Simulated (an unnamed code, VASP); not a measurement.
# Si18N23 (V_N1) in two plane-wave programs, part 2 of 2

Aim: how closely do two programs agree when they are given the same cell, functional and k mesh? The cell is taken from a series of runs on this material, whose earlier steps may have relaxed, scaled, displaced or heated it; both programs get it as it stands.

VASP 6.6.1 and the unnamed code.

So far. Step 4 (Differences): The forces differ by 6.7 meV/Å r.m.s., which is 0.8 % of the r.m.s. force of 0.847 eV/Å (both taken over all components).

## 5. The unnamed code: single point, PBEsol, pair 2

Level of this step: the unnamed code beside VASP: Kohn-Sham DFT, plane waves, PBEsol (unnamed code).

A single point takes one fixed geometry, so differences don't come from the geometry; what else differs is listed under the comparison.

The cell is taken from a series of runs on this material, whose earlier steps may have relaxed, scaled, displaced or heated it; both programs get it as it stands.

Contents of input.yaml:

```yaml
crystal:
  checkpoint: "../qp3.relax_smeared.run"
  host: checkpoint
basis:
  ecutwfc: 420
  xc_grid: 2
hamiltonian:
  xc: pbesol
  pseudopotentials: { kind: paw, paw: { folder: soft_1 }, xc_functional: pbe }
kpoints:
  mp_grid: { grid: [2, 2, 2], shift: [0.5, 0.5, 0.5] }
scf:
  occupations: { method: fermi_dirac, width: 0.01 }
  max_iter: 100
output:
  forces: true
  eigenvalues: true
  charged_corrections: { defect_position: [0.669991, 0.699607, 0.416667] }
checkpoint:
  read: "../qp3.relax_smeared.run"
  write: "../qp3.point_neutral.run"
  compress: false
  write_wavefunctions: false
  write_every: 100000
magnetization:
  spin_polarized: true
  initial_magnetization: 1
  spin_locking: { lock_magnetization: hard }
```

Run with:

```
> dft run input.yaml --threads 4 --pin off --max-ram 7536MiB --backend cpu --events-out ev --progress --plain --runs-dir out
```

Numbers of over 12 decimals in the logs are rounded to 6 here.

The program printed:

```text
[...]
Crystal: 41 atoms, lattice volume = 439.543 Å³
Basis set: ecut = 420 eV, 8663 PW (Γ), exchange–correlation on 108×108×120 points (8 copies of the dense FFT grid, shifted against one another)
Bands: 135, of which v1, the nominal top of the filled ones, is band 94 counted from 1 (93 counted from 0)
Symmetry: 1 space group operations
[...]
k-points: 4 of 8 (time reversal used)
[...]
max |Σ_I F_I| component: 2.60e-5 eV/Å
--- Band table (eV; the first three rows and the last of 8) ---
  k-point 0 ↑: bands = [... 90 lower, 7.1010, 7.4449, 10.5658, 11.8801, 12.0631, 12.2778, 12.3758, 12.5987, ... 37 higher]
  k-point 1 ↑: bands = [... 90 lower, 7.1006, 7.4454, 10.5654, 11.8830, 12.0584, 12.2795, 12.3768, 12.5976, ... 37 higher]
  k-point 2 ↑: bands = [... 90 lower, 7.2893, 7.5295, 10.5084, 11.7103, 12.0230, 12.1744, 12.2851, 12.5374, ... 37 higher]
  k-point 3 ↓: bands = [... 90 lower, 7.3100, 7.5555, 10.6235, 12.0473, 12.1714, 12.3020, 12.4675, 12.6155, ... 37 higher]
[key lines of the parts left out:]
Free energy (F): -19932.126764 eV
Fermi energy:    11.951942 (↑ 11.952414, ↓ 11.353098) eV
```

The job ended after 33 s (4 threads of Arm Neoverse V1, shared host; peak memory 1.5 GiB).

## 6. VASP: single point, PBEsol, pair 2

The same cell, functional, mesh and smearing now go to VASP, with its own data sets.

Contents of INCAR:

```
SYSTEM = Si18N23
PREC = Accurate
ENCUT = 520
EDIFF = 1E-06
NELM = 200
ISMEAR = -1
SIGMA = 0.01
LREAL = Auto
ALGO = Normal
GGA = PS
NBANDS = 128
ISPIN = 2
MAGMOM = 0 0 0.01 0 0.02 0.01 0 0 0 0 0.02 0.01 0 0 0.01 0 0.01 0.01 0 0 0 0 0.02 0 0 0 0 0 0 0 0 0.01 0 0 0 0 0 0.02 -0 0 0
LORBIT = 11
LWAVE = .FALSE.
LCHARG = .FALSE.
ISIF = 2
ISYM = 0
NUPDOWN = 1
LASPH = .TRUE.
GGA_COMPAT = .FALSE.
KPAR = 4
```

Contents of POSCAR:

```
Si18N23
1.0
    7.6244572548      0.0000000000      0.0000000000
   -3.8122286274      6.6029736727      0.0000000000
    0.0000000000      0.0000000000      8.7307673276
Si N
18 23
Direct
    0.2305805624      0.8389603251      0.2491947525
    0.4061061508      0.2363093147      0.0824146896
    0.8285333282      0.5888196236      0.0835425633
    0.1713240165      0.4072351882      0.2464777375
    0.5713301475      0.7747588965      0.2132999655
    0.7714277204      0.1769410381      0.0789600371
    0.2305411789      0.8389141030      0.5829933538
    0.4050200812      0.2378089319      0.4161351930
    0.8932879969      0.5307819775      0.4160952664
    0.1712153808      0.4070943682      0.5856809446
    0.5715398492      0.7746950832      0.6183250002
    0.7458512671      0.1518584907      0.4161074881
    0.2314518550      0.8300602483      0.9160440679
    0.4060303342      0.2363109072      0.7498769648
    0.8284140827      0.5887451742      0.7486135923
    0.1772045983      0.4109403759      0.9160392316
    0.5952727638      0.7657124722      0.9158599129
    0.7712639193      0.1768929052      0.7532119923
    0.3277327092      0.6696378401      0.2549249502
    0.6657011960      0.3301473791      0.0866772704
    0.9706413666      0.6696537345      0.2516113454
    0.3004644147      0.9748580126      0.0827437677
    0.6670985619      0.6900428723      0.0803644460
    0.3308173369      0.3086363094      0.2514977849
    0.0312453304      0.3370832026      0.0819240399
    0.7073448597      0.0234106747      0.2477364346
    0.3276423276      0.6695558703      0.5776872667
    0.6617395568      0.3228236105      0.4160358100
    0.9706531141      0.6696762058      0.5805444890
    0.3045923185      0.9779737336      0.4161179754
    0.3306573837      0.3084435246      0.5806978611
    0.0147330445      0.3570595512      0.4160656220
    0.7074151439      0.0235575114      0.5843951494
    0.3376361244      0.6731013838      0.9160225358
    0.6656047270      0.3301597195      0.7458357957
    0.9695070510      0.6687259425      0.9160579867
    0.3004849323      0.9748720992      0.7494591628
    0.6662836398      0.6892084761      0.7514016772
    0.3328463940      0.3061868316      0.9161085977
    0.0311035592      0.3368760000      0.7502042173
    0.7051458154      0.0273766731      0.9160334796
```

Contents of KPOINTS:

```
Points of the shifted mesh
8
Reciprocal
 0.2500000000  0.2500000000  0.2500000000 1
 0.2500000000  0.2500000000  0.7500000000 1
 0.2500000000  0.7500000000  0.2500000000 1
 0.2500000000  0.7500000000  0.7500000000 1
 0.7500000000  0.2500000000  0.2500000000 1
 0.7500000000  0.2500000000  0.7500000000 1
 0.7500000000  0.7500000000  0.2500000000 1
 0.7500000000  0.7500000000  0.7500000000 1
```

Potentials, in the order of the species: Si and N (PBE family, release 64).

Run with:

```
> mpirun -np 8 vasp_std
```

The program printed:

```text
[banner, memory and clock lines left out]
running    8 mpi-ranks, on    1 nodes
[...]
[... a notice as in an earlier step ...]

 [... a notice as in an earlier step ...]

 LDA part: xc-table for (Slater+PW92), standard interpolation
 POSCAR, INCAR and KPOINTS ok, starting setup
[...]
entering main loop
       N       E                     dE             d eps       ncg     rms          rms(c)
DAV:   1     0.861867977478E+03    0.86187E+03   -0.91665E+04  4128   0.135E+03
DAV:   2    -0.304238472115E+03   -0.11661E+04   -0.11214E+04  5064   0.289E+02
DAV:   3    -0.385764632417E+03   -0.81526E+02   -0.80667E+02  5040   0.782E+01
DAV:   4    -0.387553725225E+03   -0.17891E+01   -0.17741E+01  5200   0.118E+01
[...]
DAV:  17    -0.341676787043E+03   -0.52221E-05   -0.46136E-06  4488   0.542E-03    0.409E-03
DAV:  18    -0.341676788416E+03   -0.13724E-05   -0.11896E-06  3480   0.325E-03    0.238E-03
DAV:  19    -0.341676789033E+03   -0.61727E-06   -0.91591E-07  3400   0.225E-03
   1 F= -.34167679E+03 E0= -.34167675E+03  d E =-.684346E-04  mag=     1.0000
```

OUTCAR, selected parts (step 6):

```text
  Total       11.0895401     21.3998840      7.6689637      6.6837395     -0.0544126     -0.0344418
  in kB       40.4225033     78.0047568     27.9541538     24.3629112     -0.1983396     -0.1255440
  external PRESSURE =      48.7938046 kB  Pullay stress =       0.0000000 kB

 POSITION                                       TOTAL-FORCE (eV/Angst)
 -----------------------------------------------------------------------------------
     -1.44026      5.53963      2.17566         0.931679     -1.905237      0.153283
      2.19547      1.56034      0.71954         0.153595      0.340608      0.356170
      4.07240      3.88796      0.72939        -1.129562      0.524831      0.567136
     -0.24622      2.68896      2.15194         0.048272      1.713374      0.404850
      1.40252      5.11571      1.86227         2.185630     -1.131548      3.908404
      5.20718      1.16834      0.68938         0.005685     -1.107640      1.008007
     -1.44038      5.53933      5.08998         0.941903     -1.903219     -0.138373
      2.18148      1.57025      3.63318         0.285941      0.956162     -0.010125
      4.78737      3.50474      3.63283        -0.730494      0.932297     -0.007569
     -0.24651      2.68803      5.11344         0.052185      1.720816     -0.395300
      1.40437      5.11529      5.39845         2.203599     -1.159817     -3.999297
      5.10779      1.00272      3.63294         0.823557     -1.225335     -0.028599
     -1.39968      5.48087      7.99777         0.512018     -0.876047      0.010237
      2.19489      1.56035      6.54700         0.154928      0.338420     -0.373354
[...]
-----------------------------------------------------------------------------------
    total drift:                                0.001091     -0.001392     -0.007353

  FREE ENERGIE OF THE ION-ELECTRON SYSTEM (eV)
  ---------------------------------------------------
  free  energy   TOTEN  =      -341.6767890330 eV

  energy  without entropy=     -341.6767205984  energy(sigma->0) =     -341.67675482

 magnetization (x)
# of ion       s       p       d       tot
------------------------------------------
    1        0.001   0.004   0.000   0.005
    2        0.002   0.002   0.000   0.004
    3        0.011   0.008   0.000   0.019
    4        0.003   0.006   0.000   0.009
    5        0.010   0.048   0.000   0.058
    6        0.007   0.006   0.000   0.013
    7        0.001   0.004   0.000   0.005
    8        0.004   0.003   0.000   0.007
    9        0.001   0.006   0.000   0.007
   10        0.003   0.006   0.000   0.009
   11        0.010   0.046   0.000   0.056
   12        0.007   0.010   0.000   0.017
   13        0.001   0.006   0.000   0.006
[...]
--------------------------------------------------
tot          0.139   0.205   0.000   0.344

[... 2 parts as in an earlier step ...]

[... 1 further part left out ...]
[key lines of the parts left out:]
E-fermi :   9.5173
```

The run ends at a pressure of 4.88 GPa, with forces up to 4.7 eV/Å.

## 7. Differences

Both answers:

```
                             quantity  unnamed  VASP  difference
total moment, fixed by the input (μB)    1.00  1.00        0.00
                   moment on Si5 (μB)    0.02  0.06       -0.04
                  moment on Si11 (μB)    0.02  0.06       -0.04
```

Forces on 9 of the 41 atoms, those with the largest forces and the largest differences (eV/Å; atoms numbered as in POSCAR):

```
atom         unnamed x, y, z            VASP x, y, z
 Si5    2.165, -1.131, 3.892    2.186, -1.132, 3.908
Si11   2.182, -1.160, -3.982   2.204, -1.160, -3.999
 N19  -2.626, -0.644, -0.642  -2.650, -0.649, -0.637
 N23   1.091, -0.545, -1.755   1.113, -0.558, -1.765
 N26   -0.320, 2.690, -0.856   -0.320, 2.701, -0.855
 N27   -2.630, -0.623, 0.635   -2.655, -0.627, 0.630
 N28   -0.029, -0.398, 0.010   -0.056, -0.400, 0.010
 N33    -0.334, 2.652, 0.901    -0.335, 2.663, 0.902
 N38    1.097, -0.505, 1.798    1.118, -0.517, 1.808
```

The forces differ by 7.8 meV/Å r.m.s., which is 0.8 % of the r.m.s. force of 0.997 eV/Å (both taken over all components).

## 8. The unnamed code: single point, PBEsol, pair 3

With cell and atoms fixed, the geometry can't cause a difference; cores, projectors, grids and the points listed under the comparison can.

The cell is taken from a series of runs on this material, whose earlier steps may have relaxed, scaled, displaced or heated it; both programs get it as it stands.

Changes to input.yaml since step 5:

```diff
@@ -1,3 +1,3 @@
 crystal:
-  checkpoint: "../qp3.relax_smeared.run"
+  checkpoint: "../qp3_M2.relax.run"
   host: checkpoint
@@ -19,4 +19,4 @@
 checkpoint:
-  read: "../qp3.relax_smeared.run"
-  write: "../qp3.point_neutral.run"
+  read: "../qp3_M2.relax.run"
+  write: "../qp3_M2.point_neutral.run"
   compress: false
```

Run with:

```
> dft run input.yaml --threads 4 --pin off --max-ram 7536MiB --backend cpu --events-out ev --progress --plain --runs-dir out
```

The program printed:

```text
[...]
Crystal: 41 atoms, lattice volume = 439.543 Å³
Basis set: ecut = 420 eV, 8663 PW (Γ), exchange–correlation on 108×108×120 points (8 copies of the dense FFT grid, shifted against one another)
Bands: 135, of which v1, the nominal top of the filled ones, is band 94 counted from 1 (93 counted from 0)
Symmetry: 1 space group operations
[...]
k-points: 4 of 8 (time reversal used)
[...]
max |Σ_I F_I| component: 2.26e-5 eV/Å
--- Band table (eV; the first three rows and the last of 8) ---
  k-point 0 ↑: bands = [... 90 lower, 7.3722, 7.5145, 9.1149, 11.9058, 12.0994, 12.4530, 12.5395, 12.6744, ... 37 higher]
  k-point 1 ↑: bands = [... 90 lower, 7.3702, 7.5088, 9.1151, 11.9060, 12.0970, 12.4575, 12.5372, 12.6738, ... 37 higher]
  k-point 2 ↑: bands = [... 90 lower, 7.3989, 7.6391, 9.0796, 11.9287, 12.1811, 12.2467, 12.4079, 12.6026, ... 37 higher]
  k-point 3 ↓: bands = [... 90 lower, 7.4111, 7.6607, 9.4748, 12.2226, 12.2745, 12.3685, 12.5637, 12.6781, ... 37 higher]
[key lines of the parts left out:]
Free energy (F): -19935.203593 eV
Fermi energy:    12.013534 (↑ 12.014412, ↓ 10.812262) eV
```

Elapsed: 32 s, on 4 threads of Arm Neoverse V1, shared host; peak memory 1.5 GiB.

## 9. VASP: single point, PBEsol, pair 3

The same cell, functional, mesh and smearing now go to VASP, with its own data sets.

Changes to INCAR since step 6:

```diff
@@ -12,3 +12,3 @@
 ISPIN = 2
-MAGMOM = 0 0 0.01 0 0.02 0.01 0 0 0 0 0.02 0.01 0 0 0.01 0 0.01 0.01 0 0 0 0 0.02 0 0 0 0 0 0 0 0 0.01 0 0 0 0 0 0.02 -0 0 0
+MAGMOM = 0 0 0 0 0.06 0 0 0 0 0 0.06 0 0 0 0 0 0.01 0 0.01 0 0 0 0.02 0 0 0.01 0.01 0 0 0 0 -0 0.01 -0 0 -0 0 0.02 0 0 0
 LORBIT = 11
```

Contents of POSCAR:

```
Si18N23
1.0
    7.6244572548      0.0000000000      0.0000000000
   -3.8122286274      6.6029736727      0.0000000000
    0.0000000000      0.0000000000      8.7307673276
Si N
18 23
Direct
    0.2334821286      0.8374766912      0.2480726934
    0.4025694859      0.2352255275      0.0828893163
    0.8252377585      0.5913939613      0.0846531689
    0.1710302252      0.4100555478      0.2460643254
    0.5858073459      0.7640129141      0.2439067988
    0.7676959949      0.1700572069      0.0815915722
    0.2337809715      0.8375867731      0.5838326019
    0.4017971243      0.2358370529      0.4159907272
    0.8932872623      0.5337837487      0.4163715568
    0.1711254212      0.4104524705      0.5861204501
    0.5846884333      0.7640727025      0.5896567628
    0.7486901965      0.1524950480      0.4165585296
    0.2284616047      0.8296778507      0.9156043179
    0.4020366416      0.2353020573      0.7484507481
    0.8254453825      0.5927782395      0.7478164726
    0.1729113076      0.4097386810      0.9158256818
    0.5909787407      0.7646737399      0.9164779232
    0.7681219353      0.1701879039      0.7514934532
    0.3304444928      0.6706919636      0.2493151525
    0.6638030562      0.3287419374      0.0885100490
    0.9714621538      0.6690850741      0.2506085958
    0.2962135386      0.9747955830      0.0817508268
    0.6649647751      0.6919826328      0.0838035736
    0.3292155082      0.3086550227      0.2516081726
    0.0283034238      0.3330613087      0.0820966798
    0.7050212432      0.0226134928      0.2494982243
    0.3299267908      0.6706952758      0.5824077973
    0.6604808329      0.3233960981      0.4173143440
    0.9713896967      0.6702384404      0.5815618969
    0.3035139584      0.9765279541      0.4158012625
    0.3289136413      0.3087399475      0.5798905880
    0.0151086794      0.3604787160      0.4161079191
    0.7047060239      0.0227624321      0.5836995804
    0.3318886855      0.6708428844      0.9158284389
    0.6643181966      0.3296845648      0.7447061358
    0.9654988728      0.6668366714      0.9161086717
    0.2969509668      0.9753636921      0.7498830286
    0.6636140536      0.6911229412      0.7489893602
    0.3333117654      0.3084323886      0.9158745473
    0.0282216161      0.3328320386      0.7500426797
    0.7003206673      0.0263706726      0.9165370668
```

KPOINTS is that of step 6.

Run with:

```
> mpirun -np 8 vasp_std
```

The program printed:

```text
[... set-up lines as in an earlier step ...]
 entering main loop
       N       E                     dE             d eps       ncg     rms          rms(c)
DAV:   1     0.853295268714E+03    0.85330E+03   -0.91554E+04  4128   0.135E+03
DAV:   2    -0.308737484600E+03   -0.11620E+04   -0.11181E+04  5096   0.288E+02
DAV:   3    -0.388805927956E+03   -0.80068E+02   -0.79355E+02  5008   0.777E+01
DAV:   4    -0.390494458561E+03   -0.16885E+01   -0.16781E+01  5248   0.115E+01
[...]
DAV:  16    -0.344781271371E+03   -0.23187E-04   -0.17168E-05  4800   0.100E-02    0.576E-03
DAV:  17    -0.344781276481E+03   -0.51096E-05   -0.47157E-06  4496   0.549E-03    0.303E-03
DAV:  18    -0.344781277402E+03   -0.92113E-06   -0.99887E-07  3456   0.277E-03
   1 F= -.34478128E+03 E0= -.34478127E+03  d E =-.165702E-04  mag=     1.0000
```

Parts of OUTCAR (step 9):

```text
  Total       -0.5453184     12.4897370      9.1854844      4.4767392      0.2697121      0.1203122
  in kB       -1.9877413     45.5263634     33.4820263     16.3181704      0.9831281      0.4385502
  external PRESSURE =      25.6735495 kB  Pullay stress =       0.0000000 kB

 POSITION                                       TOTAL-FORCE (eV/Angst)
 -----------------------------------------------------------------------------------
     -1.41248      5.52984      2.16586         0.777148     -1.587568     -0.060880
      2.17264      1.55319      0.72369         0.612237      0.704038      0.047965
      4.03746      3.90496      0.73909        -1.125872     -0.192961      0.241294
     -0.25921      2.70759      2.14833         0.181812      1.421420      0.052490
      1.55387      5.04476      2.12949         2.240792     -1.690022      3.398725
      5.20497      1.12288      0.71236        -0.531714      0.082385      0.705262
     -1.41062      5.53056      5.09731         0.670411     -1.527208     -0.005653
      2.16442      1.55723      3.63192         0.685097      0.992995     -0.052520
      4.77592      3.52456      3.63524        -1.130587      0.094550     -0.022399
     -0.26000      2.71021      5.11728         0.134677      1.321754     -0.102136
      1.54511      5.04515      5.14816         2.325534     -1.586569     -3.469892
      5.12701      1.00692      3.63688        -0.052369     -0.457717     -0.005607
     -1.42103      5.47834      7.99393         0.176987     -0.877511      0.075239
      2.16829      1.55369      6.53455         0.789567      0.822312      0.052596
[...]
-----------------------------------------------------------------------------------
    total drift:                               -0.007411     -0.012365     -0.008697

  FREE ENERGIE OF THE ION-ELECTRON SYSTEM (eV)
  ---------------------------------------------------
  free  energy   TOTEN  =      -344.7812774017 eV

  energy  without entropy=     -344.7812608315  energy(sigma->0) =     -344.78126912

 magnetization (x)
# of ion       s       p       d       tot
------------------------------------------
    1        0.002   0.003   0.000   0.005
    2        0.001   0.001   0.000   0.002
    3        0.003   0.002   0.000   0.004
    4        0.001   0.002   0.000   0.003
    5        0.059   0.087   0.000   0.146
    6        0.003   0.003   0.000   0.006
    7        0.002   0.003   0.000   0.005
    8        0.001   0.001   0.000   0.002
    9        0.000   0.001   0.000   0.001
   10        0.001   0.002   0.000   0.003
   11        0.059   0.089   0.000   0.149
   12       -0.000   0.001   0.000   0.000
   13        0.000   0.001   0.000   0.002
[...]
--------------------------------------------------
tot          0.186   0.274   0.000   0.460

[... 2 parts as in an earlier step ...]
```

The run ends at a pressure of 2.57 GPa, with forces up to 4.5 eV/Å.

## 10. Comparison

The two programs side by side:

```
                             quantity  unnamed  VASP  difference
total moment, fixed by the input (μB)    1.00  1.00        0.00
                  moment on Si11 (μB)    0.06  0.15       -0.09
                   moment on Si5 (μB)    0.06  0.15       -0.08
```

Forces on 8 of the 41 atoms, those with the largest forces and the largest differences (eV/Å; atoms numbered as in POSCAR):

```
atom         unnamed x, y, z            VASP x, y, z
 Si5    2.219, -1.683, 3.381    2.241, -1.690, 3.399
Si11   2.303, -1.581, -3.450   2.326, -1.587, -3.470
 N19  -1.954, -0.208, -0.632  -1.965, -0.198, -0.631
 N26   -0.296, 1.831, -0.945   -0.297, 1.828, -0.953
 N27   -1.968, -0.223, 0.674   -1.980, -0.213, 0.674
 N28   0.276, -0.237, -0.063   0.250, -0.239, -0.063
 N33    -0.278, 1.770, 0.943    -0.279, 1.768, 0.952
 N38    -0.058, 0.283, 1.874    -0.055, 0.283, 1.884
```

The forces differ by 6.6 meV/Å r.m.s., which is 0.8 % of the r.m.s. force of 0.855 eV/Å (both taken over all components).

## 11. Outcome

```yaml
r_m_s_force_difference_single_point_pbesol_pair_1: 0.79 % of the r.m.s. force
r_m_s_force_difference_single_point_pbesol_pair_2: 0.79 % of the r.m.s. force
r_m_s_force_difference_single_point_pbesol_pair_3: 0.78 % of the r.m.s. force
```

**Reading.** The r.m.s. force difference is 0.79 % of the r.m.s. force (single point, PBEsol, pair 1), within the 3 % picked in this series as the mark of a large difference. VASP runs on this material, other cells and data sets included, that failed, so that no pair exists: single point, PBEsol (timeout). How closely two codes agree says nothing of how well the functional describes the real material.

[Lines on the potential files, build, host, timing and source positions are cut from VASP's logs without a mark.]

[Logs are printed without paths, hosts, clocks, repeated set-up lines and the standing remarks that a program may print on its own settings, such as how far it seeks lower states.]

[Hosts, paths, dates, database ids (printed as entryN), source tags and the programs' standing remarks are cut or masked in the printed files.]

[VASP runs that did not converge can be left out without a line of their own.]
